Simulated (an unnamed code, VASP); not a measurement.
# Mn3GaC in two plane-wave programs, part 2 of 2

One calculation is typed for both programs; each brings its own data sets and cutoff. How far apart do they land?  The cell comes out of the VASP series on this material, whose earlier steps may have relaxed, scaled or displaced it; both programs get it as it stands.

VASP 6.6.1 and the unnamed code.

So far: Set-up; VASP: relaxation of cell and atoms, PBE.

## (3) the unnamed code: relaxation of cell and atoms, PBE

Level of this step: the unnamed code beside VASP: Kohn-Sham DFT, plane waves, PBE (unnamed code).

The unnamed code runs on its default PAW (the set named soft_2) files.

The same cell, functional, mesh and smearing now go to the unnamed code, which takes its cutoff from its data sets.

input.yaml

```yaml
crystal:
  lattice:
    - [3.8158351676, 0.0, 0.0]
    - [0.0, 3.8656965333, 0.0]
    - [0.0, 0.0, 3.8158351676]
  atoms:
    - { symbol: Ga, position: [0.0, 0.0, 0.0] }
    - { symbol: Mn, position: [0.5, 0.5, 0.0], spin: 4.0 }
    - { symbol: Mn, position: [0.5, 0.0, 0.5], spin: -4.0 }
    - { symbol: Mn, position: [0.0, 0.5, 0.5], spin: 4.0 }
    - { symbol: C, position: [0.5, 0.5, 0.5] }
hamiltonian:
  xc: pbe
  pseudopotentials: { kind: paw }
magnetization:
  spin_polarized: true
kpoints:
  mp_grid: { grid: [8, 8, 8] }
scf:
  occupations: { method: methfessel_paxton, width: 0.15 }
relax:
  f_tol: 0.01
  max_steps: 60
  cell: { stress_tol: 0.05 }
output:
  forces: true
  stress: true
```

Run with:

```sh
$ dft run input.yaml --threads 4 --pin off --max-ram 9216MiB --backend cpu --events-out ev --progress --plain --runs-dir out
```

Numbers of over 12 decimals in the logs are rounded to 6 here.

Log:

```text
Engine: dft, aarch64-unknown-linux-gnu
Pseudopotentials: kind: paw
Pseudopotential: Ga, paw, valence charge 13, recommended cutoff 420 eV (normal), Ga.paw
Pseudopotential: Mn, paw, valence charge 15, recommended cutoff 420 eV (normal), Mn.paw
Pseudopotential: C, paw, valence charge 4, recommended cutoff 420 eV (normal), C.paw
Functional definition: PBE
  parameter kappa = 0.804
  parameter beta = 0.066725
  exchange = pbe_x(kappa = kappa, mu = beta*pi^2/3)
  correlation = pbe_c(beta = beta)
Crystal: 5 atoms, lattice volume = 56.287 Å³
Basis set: ecut = 420 eV, 1093 PW (Γ), exchange–correlation on 54×54×54 points (8 copies of the dense FFT grid, shifted against one another)
Bands: 45, of which v1, the nominal top of the filled ones, is band 31 counted from 1 (30 counted from 0)
Symmetry: 16 space group operations
Space group: P4/mmm (ITA 123), of the structure as read, at distance tolerance 3.8e-5 Å
Magnetic group: BNS 123.339 (UNI 999), of the structure as read, at distance tolerance 3.8e-5 Å
k-points: 75 of 512
Non-local potential: Ga, projectors of the file, l = 0: 2, l = 1: 2, l = 2: 3, l = 3: 1
Non-local potential: Mn, projectors of the file, l = 0: 3, l = 1: 2, l = 2: 3, l = 3: 1
Non-local potential: C, projectors of the file, l = 0: 2, l = 1: 2, l = 2: 1
PAW form: soft (Blöchl's): semilocal exchange-correlation on the pseudo side does not see the compensation charge
PAW one-centre angular grid: Ga, 590 points (default); XC on 64 Gauss nodes
PAW one-centre angular grid: Mn, 590 points (default); XC on 64 Gauss nodes
PAW one-centre angular grid: C, 110 points (default); XC on 64 Gauss nodes
Initial density: superposition of atomic densities (chi_scale 0.1, normalization cell, long waves kept (reshape's long-wave potential 0.01 eV rms))
Starting moments: Σ|m| = 12 μB on 3 of 5 sites
Initial wavefunctions: pseudopotential atomic-orbital guess
Functional: x = pbe(κ = 0.804, μ = 0.219515), c = pbe(β = 0.066725)
SCF iter   1: F=—  HF=-15728.951225 eV  |F-HF|=—  |Δ(HF+E_count)|=         —  Δρ=6.93e-2 (↑6.93e-2 ↓6.21e-2)  dr2=7.82e0  dr2_m=9.48e-1  M=3.245 μB ∫|m|=10.167 μB  β_m=0.30  ethr=3.10e-3  ⟨swp⟩=5.5  Hψ=22991  notcnv=0  defer=94
Mixer restart at iter 1: flushing history
preconditioner: auto → Kerker (q_TF=auto, 2.773 Å⁻¹)  [metal: Δε(μ)=0.029 eV  Ē_g=12.114 eV  σ=0.150 eV  W_gap=0.11  n_scr=18 (ndim 8)  ℏωp=30.5 eV  f_vac=0.000  D(μ)=3.77/eV (n_scr^D=32)]
spin=Collinear: Kerker preconditioning applied to the charge; magnetization (m = ρ↑ − ρ↓) channel mixes plain (no charge-response kernel on spin).
SCF iter   2: F=—  HF=-15727.662561 eV  |F-HF|=—  |Δ(HF+E_count)|=    1.29e0  Δρ=3.96e-2 (↑3.94e-2 ↓3.96e-2)  dr2=2.50e0  dr2_m=4.82e-1  M=3.227 μB ∫|m|=10.057 μB  β_m=0.47  ethr=3.10e-3  ⟨swp⟩=2.3  Hψ=9658  notcnv=0  defer=854
SCF iter   3: F=—  HF=-15729.199674 eV  |F-HF|=—  |Δ(HF+E_count)|=    1.54e0  Δρ=3.09e-2 (↑2.80e-2 ↓3.09e-2)  dr2=3.78e-1  dr2_m=3.88e-1  M=3.048 μB ∫|m|=9.422 μB  β_m=0.73  ethr=3.10e-3  ⟨swp⟩=2.1  Hψ=9564  notcnv=0  defer=856
SCF iter   4: F=—  HF=-15730.135337 eV  |F-HF|=—  |Δ(HF+E_count)|=   9.36e-1  Δρ=2.58e-2 (↑2.38e-2 ↓2.58e-2)  dr2=1.97e-1  dr2_m=2.89e-1  M=2.794 μB ∫|m|=8.755 μB  β_m=0.37  ethr=6.09e-4  ⟨swp⟩=2.0  Hψ=9196  notcnv=0  defer=848
SCF iter   5: F=—  HF=-15732.017322 eV  |F-HF|=—  |Δ(HF+E_count)|=         —  Δρ=1.11e-1 (↑1.11e-1 ↓8.74e-2)  dr2=4.15e-1  dr2_m=4.96e0  M=0.655 μB ∫|m|=5.595 μB  β_m=1.00  ethr=3.18e-4  ⟨swp⟩=2.1  Hψ=10356  notcnv=0  defer=813
Mixer restart at iter 5: flushing history
SCF iter   6: F=—  HF=-15731.237826 eV  |F-HF|=—  |Δ(HF+E_count)|=   7.79e-1  Δρ=3.04e-2 (↑3.04e-2 ↓2.71e-2)  dr2=1.30e0  dr2_m=4.26e-2  M=0.653 μB ∫|m|=5.784 μB  β_m=0.87  ethr=8.06e-5  ⟨swp⟩=3.3  Hψ=15791  notcnv=0  defer=807
SCF iter   7: F=—  HF=-15731.425046 eV  |F-HF|=—  |Δ(HF+E_count)|=   1.87e-1  Δρ=4.22e-2 (↑4.22e-2 ↓2.45e-2)  dr2=1.20e0  dr2_m=1.80e-1  M=0.516 μB ∫|m|=5.229 μB  β_m=0.64  ethr=8.06e-5  ⟨swp⟩=3.7  Hψ=16926  notcnv=0  defer=793
SCF iter   8: F=—  HF=-15731.010374 eV  |F-HF|=—  |Δ(HF+E_count)|=   4.15e-1  Δρ=1.33e-2 (↑1.33e-2 ↓7.26e-3)  dr2=8.87e-2  dr2_m=2.44e-2  M=0.559 μB ∫|m|=5.399 μB  β_m=0.82  ethr=8.06e-5  ⟨swp⟩=2.9  Hψ=14379  notcnv=0  defer=826
SCF iter   9: F=—  HF=-15730.973653 eV  |F-HF|=—  |Δ(HF+E_count)|=   3.67e-2  Δρ=3.38e-3 (↑3.38e-3 ↓1.68e-3)  dr2=9.63e-3  dr2_m=5.03e-4  M=0.565 μB ∫|m|=5.425 μB  β_m=0.68  ethr=8.06e-5  ⟨swp⟩=2.0  Hψ=12042  notcnv=0  defer=826
SCF iter  10: F=—  HF=-15730.971994 eV  |F-HF|=—  |Δ(HF+E_count)|=   1.66e-3  Δρ=9.45e-4 (↑9.19e-4 ↓9.45e-4)  dr2=7.65e-4  dr2_m=2.12e-4  M=0.574 μB ∫|m|=5.422 μB  β_m=0.84  ethr=1.55e-5  ⟨swp⟩=2.0  Hψ=10251  notcnv=0  defer=826
SCF iter  11: F=—  HF=-15730.972152 eV  |F-HF|=—  |Δ(HF+E_count)|=   1.59e-4  Δρ=4.51e-4 (↑4.51e-4 ↓3.49e-4)  dr2=1.96e-4  dr2_m=3.17e-5  M=0.578 μB ∫|m|=5.423 μB  β_m=0.92  ethr=1.23e-6  ⟨swp⟩=1.8  Hψ=7310  notcnv=0  defer=826
SCF iter  12: F=—  HF=-15730.950384 eV  |F-HF|=—  |Δ(HF+E_count)|=         —  Δρ=1.14e-3 (↑1.14e-3 ↓5.59e-4)  dr2=9.25e-4  dr2_m=1.90e-4  M=0.595 μB ∫|m|=5.441 μB  β_m=0.92  ethr=3.16e-7  ⟨swp⟩=2.0  Hψ=11252  notcnv=0  defer=826
Mixer restart at iter 12: flushing history
iteration 12: the input's own smearing fills from here on; a Gaussian of 0.15 eV has filled iterations ahead of it
SCF iter  13: F=—  HF=-15730.952037 eV  |F-HF|=—  |Δ(HF+E_count)|=   1.65e-3  S|Δr|=    0.00e0  Δρ=3.90e-3 (↑3.21e-3 ↓3.90e-3)  dr2=3.15e-2  dr2_m=2.47e-4  M=0.625 μB ∫|m|=5.456 μB  β_m=0.24  ethr=3.16e-7  ⟨swp⟩=2.8  Hψ=11175  notcnv=0  defer=826  recentre
SCF iter  14: F=—  HF=-15730.950409 eV  |F-HF|=—  |Δ(HF+E_count)|=   1.63e-3  S|Δr|=    0.00e0  Δρ=1.04e-3 (↑1.04e-3 ↓5.35e-4)  dr2=1.00e-3  dr2_m=1.24e-4  M=0.596 μB ∫|m|=5.443 μB  β_m=0.07  ethr=3.16e-7  ⟨swp⟩=2.8  Hψ=11315  notcnv=0  defer=826
SCF iter  15: F=—  HF=-15730.950368 eV  |F-HF|=—  |Δ(HF+E_count)|=   4.13e-5  S|Δr|=    0.00e0  Δρ=5.58e-4 (↑5.58e-4 ↓4.62e-4)  dr2=2.06e-5  dr2_m=1.23e-4  M=0.601 μB ∫|m|=5.446 μB  β_m=0.13  ethr=3.16e-7  ⟨swp⟩=1.7  Hψ=6819  notcnv=0  defer=817
SCF iter  16: F=—  HF=-15730.950395 eV  |F-HF|=—  |Δ(HF+E_count)|=   2.70e-5  S|Δr|=    0.00e0  Δρ=3.03e-4 (↑3.03e-4 ↓3.02e-4)  dr2=3.69e-6  dr2_m=4.59e-5  M=0.604 μB ∫|m|=5.451 μB  β_m=0.29  ethr=3.32e-8  ⟨swp⟩=2.6  Hψ=10363  notcnv=0  defer=817
SCF iter  17: F=—  HF=-15730.950469 eV  |F-HF|=—  |Δ(HF+E_count)|=   7.43e-5  S|Δr|=    0.00e0  Δρ=5.77e-5 (↑4.69e-5 ↓5.77e-5)  dr2=7.64e-7  dr2_m=9.88e-7  M=0.610 μB ∫|m|=5.459 μB  β_m=0.56  ethr=5.95e-9  ⟨swp⟩=2.5  Hψ=10832  notcnv=0  defer=817
SCF iter  18: F=—  HF=-15730.950470 eV  |F-HF|=—  |Δ(HF+E_count)|=   5.88e-7  S|Δr|=    0.00e0  Δρ=4.14e-5 (↑2.24e-5 ↓4.14e-5)  dr2=5.51e-7  dr2_m=4.15e-7  M=0.611 μB ∫|m|=5.460 μB  β_m=0.73  ethr=1.23e-9  ⟨swp⟩=2.0  Hψ=9458  notcnv=0  defer=817
SCF iter  19: F=—  HF=-15730.950470 eV  |F-HF|=—  |Δ(HF+E_count)|=   4.27e-7  S|Δr|=    0.00e0  Δρ=1.83e-5 (↑1.83e-5 ↓1.10e-5)  dr2=2.12e-7  dr2_m=5.59e-8  M=0.611 μB ∫|m|=5.461 μB  β_m=0.78  ethr=8.88e-10  ⟨swp⟩=2.5  Hψ=10383  notcnv=0  defer=817
SCF iter  20: F=-15730.950470 eV  HF=-15730.950470 eV  |F-HF|=6.60e-8  |Δ(HF+E_count)|=   6.45e-8  S|Δr|=    0.00e0  Δρ=6.72e-6 (↑6.72e-6 ↓4.03e-6)  dr2=4.39e-8  dr2_m=5.46e-9  M=0.611 μB ∫|m|=5.461 μB  ethr=1.61e-10  ⟨swp⟩=4.1  Hψ=20620  notcnv=0
SCF 1 converged in 20 iterations: F = -15730.950470 eV  dr2 = 4.39e-8
  greatest PAW one-centre occupation: 1.001 electrons in one spin orbital (limit 2), on the Mn atom at site 2 (counted from 0), in its partial waves of l = 1
relax step   1: F+E_penalty+E_count = -15730.95047005 eV  Δ(F+E_penalty+E_count) = +0.000e0 eV  max|allowed force component| = 5.025e-29 eV/Å  Δτ_max = 0.0000 Å  P = -0.502 GPa  Ω = 56.287 Å³  (20 SCF iters, dr2 threshold 1.00e-7 eV, accepted)
[...]
relax step   2: F+E_penalty+E_count = -15730.95074681 eV  Δ(F+E_penalty+E_count) = -2.768e-4 eV  max|allowed force component| = 2.946e-29 eV/Å  Δτ_max = 0.0000 Å  P = -0.225 GPa  Ω = 56.200 Å³  energy of the carried Pulay correction = +8.042e-5 eV  (6 SCF iters, dr2 threshold 5.00e-7 eV, accepted)
[...]
relax step   3: F+E_penalty+E_count = -15730.95086556 eV  Δ(F+E_penalty+E_count) = -1.187e-4 eV  max|allowed force component| = 2.696e-29 eV/Å  Δτ_max = 0.0000 Å  P = -0.002 GPa  Ω = 56.129 Å³  energy of the carried Pulay correction = +1.468e-4 eV  (7 SCF iters, dr2 threshold 1.61e-7 eV, accepted)
[...]
relax step   4: F+E_penalty+E_count = -15730.95071069 eV  Δ(F+E_penalty+E_count) = +1.549e-4 eV  max|allowed force component| = 2.887e-29 eV/Å  Δτ_max = 0.0000 Å  P = -0.005 GPa  Ω = 56.129 Å³  stress off target by 7.08e-3 GPa  SCF on the basis re-selected at this cell (its energy is not comparable with the rows above)  (8 SCF iters)
basis re-selected at this cell: Δ(F+E_penalty+E_count) = +1.549e-4 eV, ΔP = -0.003 GPa vs the last step (what re-selecting the basis moved, of the pressure what is left beyond the Pulay correction that the steps carried, after the strain that the cell walked since its last selection, with what the two solves' SCF thresholds leave and, on support functions, any second-order correction that the steps lacked; it is no m [...]
SCF converged after 8 iterations
Stability not checked: this state was not tested for a lower state beside it, because cold or Methfessel-Paxton smearing, or corrected tetrahedra, fill the levels in a way that the test cannot read (fill_not_monotonic; see scf.lower_state_search)
Magnetization: 0.6130 μB (31.3065 up, 30.6935 down)
Absolute magnetization: 5.4296 μB (∫|ρ↑−ρ↓|, with the PAW one-centre terms)
Spin contamination: 2.0039 ħ² per cell (⟨S²⟩ above its minimum at these occupations)
Per-site moments (μB) at R_I (Å): [(-0.028402, 1.112074), (1.236130, 0.786355), (-1.904886, 0.796406), (1.236130, 0.786355), (-0.020939, 0.786355)]
Free energy (F): -15730.950711 eV
Harris-Foulkes:  -15730.950711 eV  (|F-HF|=3.27e-11)
Internal energy: -15730.952723 eV  (E = F + TS)
E sigma→0 (E₀):  -15730.951214 eV
Entropy (-TS):   0.002013 eV (0.403 meV/atom)
Fermi energy:    16.386158 eV
--- Per-component energies (eV) ---
  E_band       = -570.192122
  E_kinetic    = 1130.283106
  E_local      = -7025.951352  (includes V_loc(G=0)·N_el)
  E_nonlocal   = 1171.188477
  E_hartree    = 3012.082994
  E_xc         = -462.955368
  E_vxc        = -560.704640  (∫ρ·V_xc dr)
  E_paw        = -5985.122809  (= ΣΔE_a)
  E_vpaw       = -1309.173831  (= ΣTr[D̂ρ^β])
  E_aug_tail   = -0.000028  (compensation charges beyond the density's cutoff)
  E_ewald      = -7570.477743
  E_smearing   = 0.002013  (= −TS)
  E_closure    = -0.000000  (closes the sum)
  Σ components = -15730.950711   (vs F -15730.950711, Δ=0.00e0)
--- Forces (eV/Å), atoms counted from 1 ---
  atom   1  Ga     0.00000000     0.00000000    -0.00000000
  atom   2  Mn    -0.00000000     0.00000000     0.00000000
  atom   3  Mn     0.00000000     0.00000000     0.00000000
  atom   4  Mn     0.00000000     0.00000000    -0.00000000
  atom   5  C      0.00000000     0.00000000     0.00000000
  max |Σ_I F_I| component: 4.97e-29 eV/Å
--- Stress (GPa, compression-positive) ---
       -0.003500       0.000000      -0.000000
        0.000000      -0.007083       0.000000
       -0.000000       0.000000      -0.003500
  P = ⅓ Tr σ = -0.0047 GPa (-0.047 kbar)
--- Relaxed structure (3 steps of the walk, 3 accepted, 1 SCFs on fresh bases) ---
  F+E_penalty+E_count = -15730.95071069 eV   max|allowed force component| = 2.887e-29 eV/Å   (the final SCF, on the basis selected at the relaxed cell)
  cell:  # Å, volume = 56.1293 Å³
    - [3.812629, 0.0, 0]
    - [0.0, 3.861362, 0.0]
    - [0, 0.0, 3.812629]
  atoms:
    - { symbol: Ga, position: [0, 0.0, 0] }
    - { symbol: Mn, position: [0.5, 0.5, 0] }
    - { symbol: Mn, position: [0.5, 0.0, 0.5] }
    - { symbol: Mn, position: [0, 0.5, 0.5] }
    - { symbol: C, position: [0.5, 0.5, 0.5] }
```

The job ended after 29 s (4 threads of Arm Neoverse V1, shared host; peak memory 0.61 GiB).

## (4) Comparison

Known differences besides the PAW data sets themselves: both relaxations stop at a tolerance, which leaves soft axes loose, and VASP keeps its plane-wave basis; the data sets hold 62 valence electrons in the unnamed code (default PAW (the set named soft_2) files) and 56 in VASP; the cutoff is 420 eV in the unnamed code and 520 eV in VASP; VASP leaves aspherical gradient terms in its spheres out (LASPH is not set), the unnamed code keeps them; the unnamed code adds a Pulay correction to the stress that steers its cell, VASP none; site moments are counted in spheres of each program's own size. Total energies have different zeros and are not compared.

The two programs side by side:

| quantity | unnamed code | VASP | difference |
| --- | --- | --- | --- |
| volume (Å³) | 56.13 | 56.29 | -0.28 % |
| edge a after relaxation, in the typed setting (Å) | 3.813 | 3.816 | -0.08 % |
| edge b after relaxation, in the typed setting (Å) | 3.861 | 3.866 | -0.11 % |
| total moment (μB) | 0.61 | 0.62 | -0.01 |
| moment on Mn3 (μB) | -1.91 | -2.25 | +0.34 |
| moment on Mn2 (μB) | 1.24 | 1.46 | -0.23 |
| moment on Mn4 (μB) | 1.24 | 1.46 | -0.23 |

The walks stopped with 0.00 GPa left in the unnamed code and 0.02 GPa in VASP; each walk ends within a tolerance, so the volume difference is uncertain by about these residues over the bulk modulus, most in soft cells.

## (5) Summary of results

| Quantity | Value |
| --- | --- |
| difference in volume (relaxation of cell and atoms, PBE) | -0.28 % |

What this shows: The difference in volume is -0.28 % (relaxation of cell and atoms, PBE), within the 1.2 % picked in this series as the mark of a large difference, as far as the stopping tolerances let one tell. Differences of this kind measure data sets and numerical settings, not the functional's error against experiment.

[Lines on the potential files, build, host, timing and source positions are cut from VASP's logs without a mark.]

[Logs are printed without paths, hosts, clocks, repeated set-up lines and the standing remarks that a program may print on its own settings, such as how far it seeks lower states.]

[Hosts, paths, dates, database ids (printed as entryN), source tags and the programs' standing remarks are cut or masked in the printed files.]
